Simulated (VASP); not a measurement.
# OsCl4 (Cmmm) in VASP: single point with PBEsol

Aim: the single point of OsCl4 with PBEsol.

Everything below comes from runs of VASP 6.6.1. Logs are shortened: lines on timing, memory, paths and dates and some standing lists are left out, and cuts for length are marked.

## 1. The cell of the first run

Symmetry: Cmmm, No. 65, orthorhombic system. The conventional cell has a = 8.092 Å, b = 8.736 Å, c = 3.579 Å, α = 90.00°, β = 90.00°, γ = 90.00°. Os (site symmetry mmm) has 6 Cl at 2.25 to 2.36 Å within 3.0 Å. Cl (site symmetry m2m) has 2 Os at 2.36 Å and 1 Cl at 3.08 Å within 3.1 Å. Cl (site symmetry 2mm) has 1 Os at 2.25 Å within 3.0 Å.

## 2. Single point, PBEsol, collinear spin

INCAR reads:

```
SYSTEM = OsCl4
PREC = Accurate
ENCUT = 520
EDIFF = 1E-6
ISMEAR = 0
SIGMA = 0.01
LREAL = .FALSE.
LASPH = .TRUE.
NELM = 150
ALGO = Normal
ISIF = 2
LWAVE = .FALSE.
LCHARG = .FALSE.
ISPIN = 2
MAGMOM = 1.11 0 0 0.21 0.21
LORBIT = 11
LMAXMIX = 4
GGA = PS
NBANDS = 30
```

KPOINTS reads:

```
regular mesh
0
G
  6 6 10
  0 0 0
```

POSCAR reads:

```
OsCl4
1.0
    4.0462299466     -4.3678658075      0.0000000000
    4.0462299466      4.3678658075      0.0000000000
    0.0000000000      0.0000000000      3.5786851570
Os Cl
1 4
Direct
    0.0000000000      0.0000000000      0.0000000000
    0.8236685467      0.1763314533      0.5000000000
    0.1763314533      0.8236685467      0.5000000000
    0.2784725397      0.2784725397      0.0000000000
    0.7215274603      0.7215274603      0.0000000000
```

Potentials or basis: VASP PAW PBE potentials, release 64 (Os, Cl).

Run with:

```console
$ cat potpaw_PBE.64/Os/POTCAR potpaw_PBE.64/Cl/POTCAR > POTCAR
$ mpirun -np 1 vasp_std > vasp.out
```

OUTCAR:

```text
SYSTEM = OsCl4
   PREC = Accurate
   ENCUT = 520
   EDIFF = 1E-6
   ISMEAR = 0
   LREAL = .FALSE.
   LASPH = .TRUE.
   NELM = 150
   ISIF = 2
   ISPIN = 2
   LORBIT = 11
   GGA = PS

 ion  position               nearest neighbor table
   1  0.000  0.000  0.000-   4 2.25   5 2.25   2 2.36   3 2.36   2 2.36   3 2.36
   2  0.824  0.176  0.500-   1 2.36   1 2.36
   3  0.176  0.824  0.500-   1 2.36   1 2.36
   4  0.278  0.278  0.000-   1 2.25
   5  0.722  0.722  0.000-   1 2.25

  LATTYP: Found a base centered orthorhombic cell.
 ALAT       =     8.0924598932
 B/A-ratio  =     1.0794902576
 C/A-ratio  =     0.4422246393

  Lattice vectors:

 A1 = (   4.0462299466,  -4.3678658075,   0.0000000000)
 A2 = (   4.0462299466,   4.3678658075,   0.0000000000)
 A3 = (   0.0000000000,   0.0000000000,   3.5786851570)

Analysis of symmetry for initial positions (statically):
=====================================================================
 Subroutine PRICEL returns:
 Original cell was already a primitive cell.

 Routine SETGRP: Setting up the symmetry group for a
 base centered orthorhombic supercell.

 Subroutine GETGRP returns: Found  8 space group operations
 (whereof  8 operations were pure point group operations)
 out of a pool of  8 trial point group operations.

The static configuration has the point symmetry D_2h.

Analysis of symmetry for dynamics (positions and initial velocities):
=====================================================================
 Subroutine PRICEL returns:
 Original cell was already a primitive cell.

 Routine SETGRP: Setting up the symmetry group for a
 base centered orthorhombic supercell.

 Subroutine GETGRP returns: Found  8 space group operations
 (whereof  8 operations were pure point group operations)
 out of a pool of  8 trial point group operations.

The dynamic configuration has the point symmetry D_2h.

Analysis of structural, dynamic, and magnetic symmetry:
=====================================================================
 Subroutine PRICEL returns:
 Original cell was already a primitive cell.

 Routine SETGRP: Setting up the symmetry group for a
 base centered orthorhombic supercell.

 Subroutine GETGRP returns: Found  8 space group operations
 (whereof  8 operations were pure point group operations)
 out of a pool of  8 trial point group operations.

The overall configuration has the point symmetry D_2h.

 Subroutine INISYM returns: Found  8 space group operations
 (whereof  8 operations are pure point group operations),
 and found     1 'primitive' translations

----------------------------------------------------------------------------------------

                                     Primitive cell

  volume of cell :     126.4950

  direct lattice vectors                    reciprocal lattice vectors
     4.046229947 -4.367865808  0.000000000     0.123571820 -0.114472381  0.000000000
     4.046229947  4.367865808  0.000000000     0.123571820  0.114472381  0.000000000
     0.000000000  0.000000000  3.578685157     0.000000000  0.000000000  0.279432237

  length of vectors
     5.954009447  5.954009447  3.578685157     0.168445602  0.168445602  0.279432237

  position of ions in fractional coordinates (direct lattice)
     0.000000000  0.000000000  0.000000000
     0.823668547  0.176331453  0.500000000
     0.176331453  0.823668547  0.500000000
     0.278472540  0.278472540  0.000000000
     0.721527460  0.721527460  0.000000000

  ion indices of the primitive-cell ions
   primitive index   ion index
                 1           1
                 2           2
                 3           3
                 4           4
                 5           5

----------------------------------------------------------------------------------------

 KPOINTS: regular mesh

Automatic generation of k-mesh.
 Grid dimensions read from file:
 generate k-points for:    6    6   10

 Generating k-lattice:

  Cartesian coordinates                     Fractional coordinates (reciprocal lattice)
     0.020595303 -0.019078730  0.000000000     0.166666667  0.000000000  0.000000000
     0.020595303  0.019078730  0.000000000     0.000000000  0.166666667  0.000000000
     0.000000000  0.000000000  0.027943224     0.000000000  0.000000000  0.100000000

  Length of vectors
     0.028074267  0.028074267  0.027943224

  Shift w.r.t. Gamma in fractional coordinates (k-lattice)
     0.000000000  0.000000000  0.000000000

 Subroutine IBZKPT returns following result:
 ===========================================

 Found     78 irreducible k-points:

 Following reciprocal coordinates:
            Coordinates               Weight
  0.000000  0.000000  0.000000      1.000000
  0.166667  0.000000  0.000000      4.000000
  0.333333  0.000000  0.000000      4.000000
  0.500000  0.000000  0.000000      2.000000
  0.166667  0.166667  0.000000      2.000000
  0.333333  0.166667  0.000000      4.000000
[... 16 lines left out ...]
  0.333333  0.333333  0.100000      4.000000
  0.500000  0.333333  0.100000      8.000000
 [... further k-points ...]
   k-points           NKPTS =     78   k-points in BZ     NKDIM =     78   number of bands    NBANDS=     30
   number of dos      NEDOS =    301   number of ions     NIONS =      5
   total plane-waves  NPLWV =  64512
   dimension x,y,z NGX =    48 NGY =   48 NGZ =   28
   dimension x,y,z NGXF=    96 NGYF=   96 NGZF=   56
   ions per type =               1   4
   NGX,Y,Z   is equivalent  to a cutoff of  13.40, 13.40, 13.01 a.u.
   NGXF,Y,Z  is equivalent  to a cutoff of  26.80, 26.80, 26.01 a.u.
 SYSTEM =  OsCl4
   PREC   = accura    normal or accurate (medium, high low for compatibility)
   ISTART =      0    job   : 0-new  1-cont  2-samecut
   ICHARG =      2    charge: 1-file 2-atom 10-const
   ISPIN  =      2    spin polarized calculation?
   LNONCOLLINEAR =      F non collinear calculations
   LSORBIT =      F    spin-orbit coupling
   LASPH  =      T    aspherical Exc in radial PAW
   ENCUT  =  520.0 eV  38.22 Ry    6.18 a.u.  11.07 11.07  6.65*2*pi/ulx,y,z
   NELM   =    150;   NELMIN=  2; NELMDL= -5     # of ELM steps
   EDIFF  = 0.1E-05   stopping-criterion for ELM
   LREAL  =      F    real-space projection
   EDIFFG = 0.1E-04   stopping-criterion for IOM
   NSW    =      0    number of steps for IOM
   IBRION =     -1    ionic relax: 0-MD 1-quasi-New 2-CG
   NFREE  =      0    steps in history (QN), initial steepest desc. (CG)
   ISIF   =      2    stress and relaxation
   ISYM   =      2    0-nonsym 1-usesym 2-fastsym
   POTIM  = 0.5000    time-step for ionic-motion
   TEBEG  =    0.0;   TEEND  =   0.0 temperature during run
   PSTRESS=    0.0 pullay stress
   NELECT =      36.0000    total number of electrons
   NUPDOWN=      -1.0000    fix difference up-down
   EMIN   =  10.00;   EMAX   =-10.00  energy-range for DOS
   EFERMI =   0.00;   METHOD = LEGACY
   ISMEAR =     0;   SIGMA  =   0.01  broadening in eV -4-tet -1-fermi 0-gaus
   EFERMI_NEDOS =   21; number of points for ismear=-14 and -15
   IALGO  =     38    algorithm
   IMIX   =      4    mixing-type and parameters
     AMIX     =   0.40;   BMIX     =  1.00
     AMIX_MAG =   1.60;   BMIX_MAG =  1.00
  volume/ion in A,a.u.               =      25.30       170.73
  Fermi-wavevector in a.u.,A,eV,Ry     =   1.076840  2.034933 15.777106  1.159585
  Thomas-Fermi vector in A             =   2.212736
   LORBIT       =     11    0 simple, 1 ext, 2 COOP (PROOUT), +10 PAW based schemes
   GGA     = PS    functional components
   LHFCALC =     F    Hartree Fock is set to
   AEXX    =    0.0000 exact exchange contribution
   IVDW    =     0    specifies the selected vdW correction
   LEPSILON=     F    determine dielectric tensor
   LRPA    =     F    only Hartree local field effects (RPA)
 spin polarized calculation
 Gauss-broadening in eV      SIGMA  =   0.01
  energy-cutoff  :      520.00
  volume of cell :      126.49
 maximum number of plane-waves:      3444
 NGX is ok and might be reduce to    48
   NGX = 23   NGY = 23   NGZ = 13

 number of electron      36.0000001 magnetization       1.9999727

 Free energy of the ion-electron system (eV)
  ---------------------------------------------------
  ext. energy  EPLUGINS =         0.00000000
  ---------------------------------------------------
  free energy    TOTEN  =       -22.06931285 eV

  energy without entropy =      -22.06931285  energy(sigma->0) =      -22.06931285

 E-fermi :   1.5948     XC(G=0):  -8.7201

 val. band max:        1.5402247765   @ k =   0.5000   0.5000   0.0000
 cond. band min:       1.7704004493   @ k =   0.5000   0.0000   0.5000
 fundamental gap:      0.2301756729
 Fermi energy:         1.5948266012

 spin component 1

 k-point     1 :       0.0000    0.0000    0.0000
  band No.  band energies     occupation
      1     -15.0065      1.00000
      2     -13.8788      1.00000
      3     -13.4557      1.00000
      4     -13.1616      1.00000
      5      -5.0525      1.00000
      6      -4.6568      1.00000
[... 781 lines left out ...]
     29      11.6630      0.00000
     30      12.0789      0.00000

 [... further k-points ...]

 spin component 2

 k-point     1 :       0.0000    0.0000    0.0000
  band No.  band energies     occupation
      1     -14.9259      1.00000
      2     -13.8343      1.00000
      3     -13.2198      1.00000
      4     -12.9006      1.00000
      5      -4.9041      1.00000
      6      -4.4040      1.00000
[... 781 lines left out ...]
     29      11.8068      0.00000
     30      12.2729      0.00000

 [... further k-points ...]

------------------------ aborting loop because EDIFF is reached ----------------------------------------

  FORCE on cell =-STRESS in cart. coord.  units (eV):
  Direction    XX          YY          ZZ          XY          YZ          ZX
  --------------------------------------------------------------------------------------
  -------------------------------------------------------------------------------------
  Total        0.2220534      0.1124581      0.1294410      0.0000000      0.0000000      0.0000000
  in kB        2.8125143      1.4243864      1.6394915      0.0000000      0.0000000      0.0000000
  external PRESSURE =       1.9587974 kB  Pullay stress =       0.0000000 kB

 VOLUME and BASIS-vectors are now :
 -----------------------------------------------------------------------------
  energy-cutoff  :      520.00
  volume of cell :      126.49
      direct lattice vectors                 reciprocal lattice vectors
     4.046229947 -4.367865808  0.000000000     0.123571820 -0.114472381  0.000000000
     4.046229947  4.367865808  0.000000000     0.123571820  0.114472381  0.000000000
     0.000000000  0.000000000  3.578685157     0.000000000  0.000000000  0.279432237

 POSITION                                       TOTAL-FORCE (eV/Angst)
 -----------------------------------------------------------------------------------
      0.00000      0.00000      0.00000        -0.000000     -0.000000      0.000000
      4.04623     -2.82748      1.78934        -0.000000      0.051903      0.000000
      4.04623      2.82748      1.78934        -0.000000     -0.051903     -0.000000
      2.25353      0.00000      0.00000         0.061198     -0.000000      0.000000
      5.83893      0.00000      0.00000        -0.061198     -0.000000      0.000000
 -----------------------------------------------------------------------------------
    total drift:                               -0.000000     -0.000000     -0.000000

  FREE ENERGIE OF THE ION-ELECTRON SYSTEM (eV)
  ---------------------------------------------------
  free  energy   TOTEN  =       -22.0693128490 eV

  energy  without entropy=      -22.0693128490  energy(sigma->0) =      -22.06931285

 total charge

# of ion       s       p       d       tot
------------------------------------------
    1        0.560   0.681   5.925   7.167
    2        1.596   3.447   0.000   5.043
    3        1.596   3.447   0.000   5.043
    4        1.599   3.454   0.000   5.053
    5        1.599   3.454   0.000   5.053
--------------------------------------------------
tot          6.949  14.484   5.925  27.358

 magnetization (x)

# of ion       s       p       d       tot
------------------------------------------
    1        0.012   0.009   1.268   1.289
    2        0.001   0.030   0.000   0.031
    3        0.001   0.030   0.000   0.031
    4        0.004   0.199   0.000   0.202
    5        0.004   0.199   0.000   0.202
--------------------------------------------------
tot          0.021   0.467   1.268   1.756
```

Run time: 12 min. Hardware: 1 thread of Oxide Virtual Turin-like, shared host; peak memory 0.53 GiB.

Results:

```
Free energy                                           : -22.0693 eV
Pressure                                              : 0.2 GPa
Largest force                                         : 0.061 eV/Å
Band gap on the k mesh                                : 0.23 eV (least direct gap 0.48 eV)
Net moment                                            : 2.00 μB per cell
Site moments                                          : Os +1.29; Cl +0.03, +0.20 (each value once) μB
Valence electrons inside the program's atomic spheres : Os 7.17; Cl 5.04, 5.05 (each value once)
```

Forces on the atoms (eV/Å):
```
Os   0.000  0.000  0.000
Cl   0.000  0.052  0.000
Cl   0.000 -0.052  0.000
Cl   0.061  0.000  0.000
Cl  -0.061  0.000  0.000
```

Levels at points of the mesh, in eV from the valence-band top:
Spin up:
| k point | band 17 | band 18 | band 19 | band 20 | band 21 | band 22 |
| --- | --- | --- | --- | --- | --- | --- |
| (0.00, 0.00, 0.00) | -1.53 | -0.54 | -0.18 | 2.38 | 2.91 | 4.92 |
| (0.50, 0.00, 0.00) | -1.61 | -0.36 | -0.26 | 2.38 | 3.08 | 6.58 |
| (0.50, 0.50, 0.00) | -1.61 | -0.18 | 0.00 | 2.23 | 2.35 | 6.64 |
| (0.00, 0.00, 0.50) | -1.27 | -0.54 | -0.17 | 2.15 | 2.41 | 6.71 |
| (0.50, 0.00, 0.50) | -1.26 | -0.63 | -0.47 | 2.18 | 3.10 | 6.97 |
| (0.50, 0.50, 0.50) | -1.25 | -0.64 | -0.52 | 2.17 | 2.95 | 5.83 |
Spin down:
```csv
k point,band 14,band 15,band 16,band 17,band 18,band 19,band 20,band 21
"(0.00, 0.00, 0.00)",-1.74,-1.30,-1.26,-1.24,0.48,0.63,2.75,3.24
"(0.50, 0.00, 0.00)",-1.92,-1.57,-1.29,-1.19,0.56,0.62,2.75,3.40
"(0.50, 0.50, 0.00)",-2.26,-1.71,-1.41,-1.18,0.64,0.95,2.56,2.72
"(0.00, 0.00, 0.50)",-2.73,-1.96,-1.89,-0.73,0.37,0.72,2.59,2.74
"(0.50, 0.00, 0.50)",-2.43,-1.83,-1.82,-0.72,0.23,0.41,2.62,3.41
"(0.50, 0.50, 0.50)",-2.43,-1.84,-1.55,-0.70,0.27,0.30,2.61,3.28
```

Caveat: the PAW data sets were made with another functional, which shifts forces and pressure a little; spin-orbit coupling is left out, which moves the levels of the heavy elements.
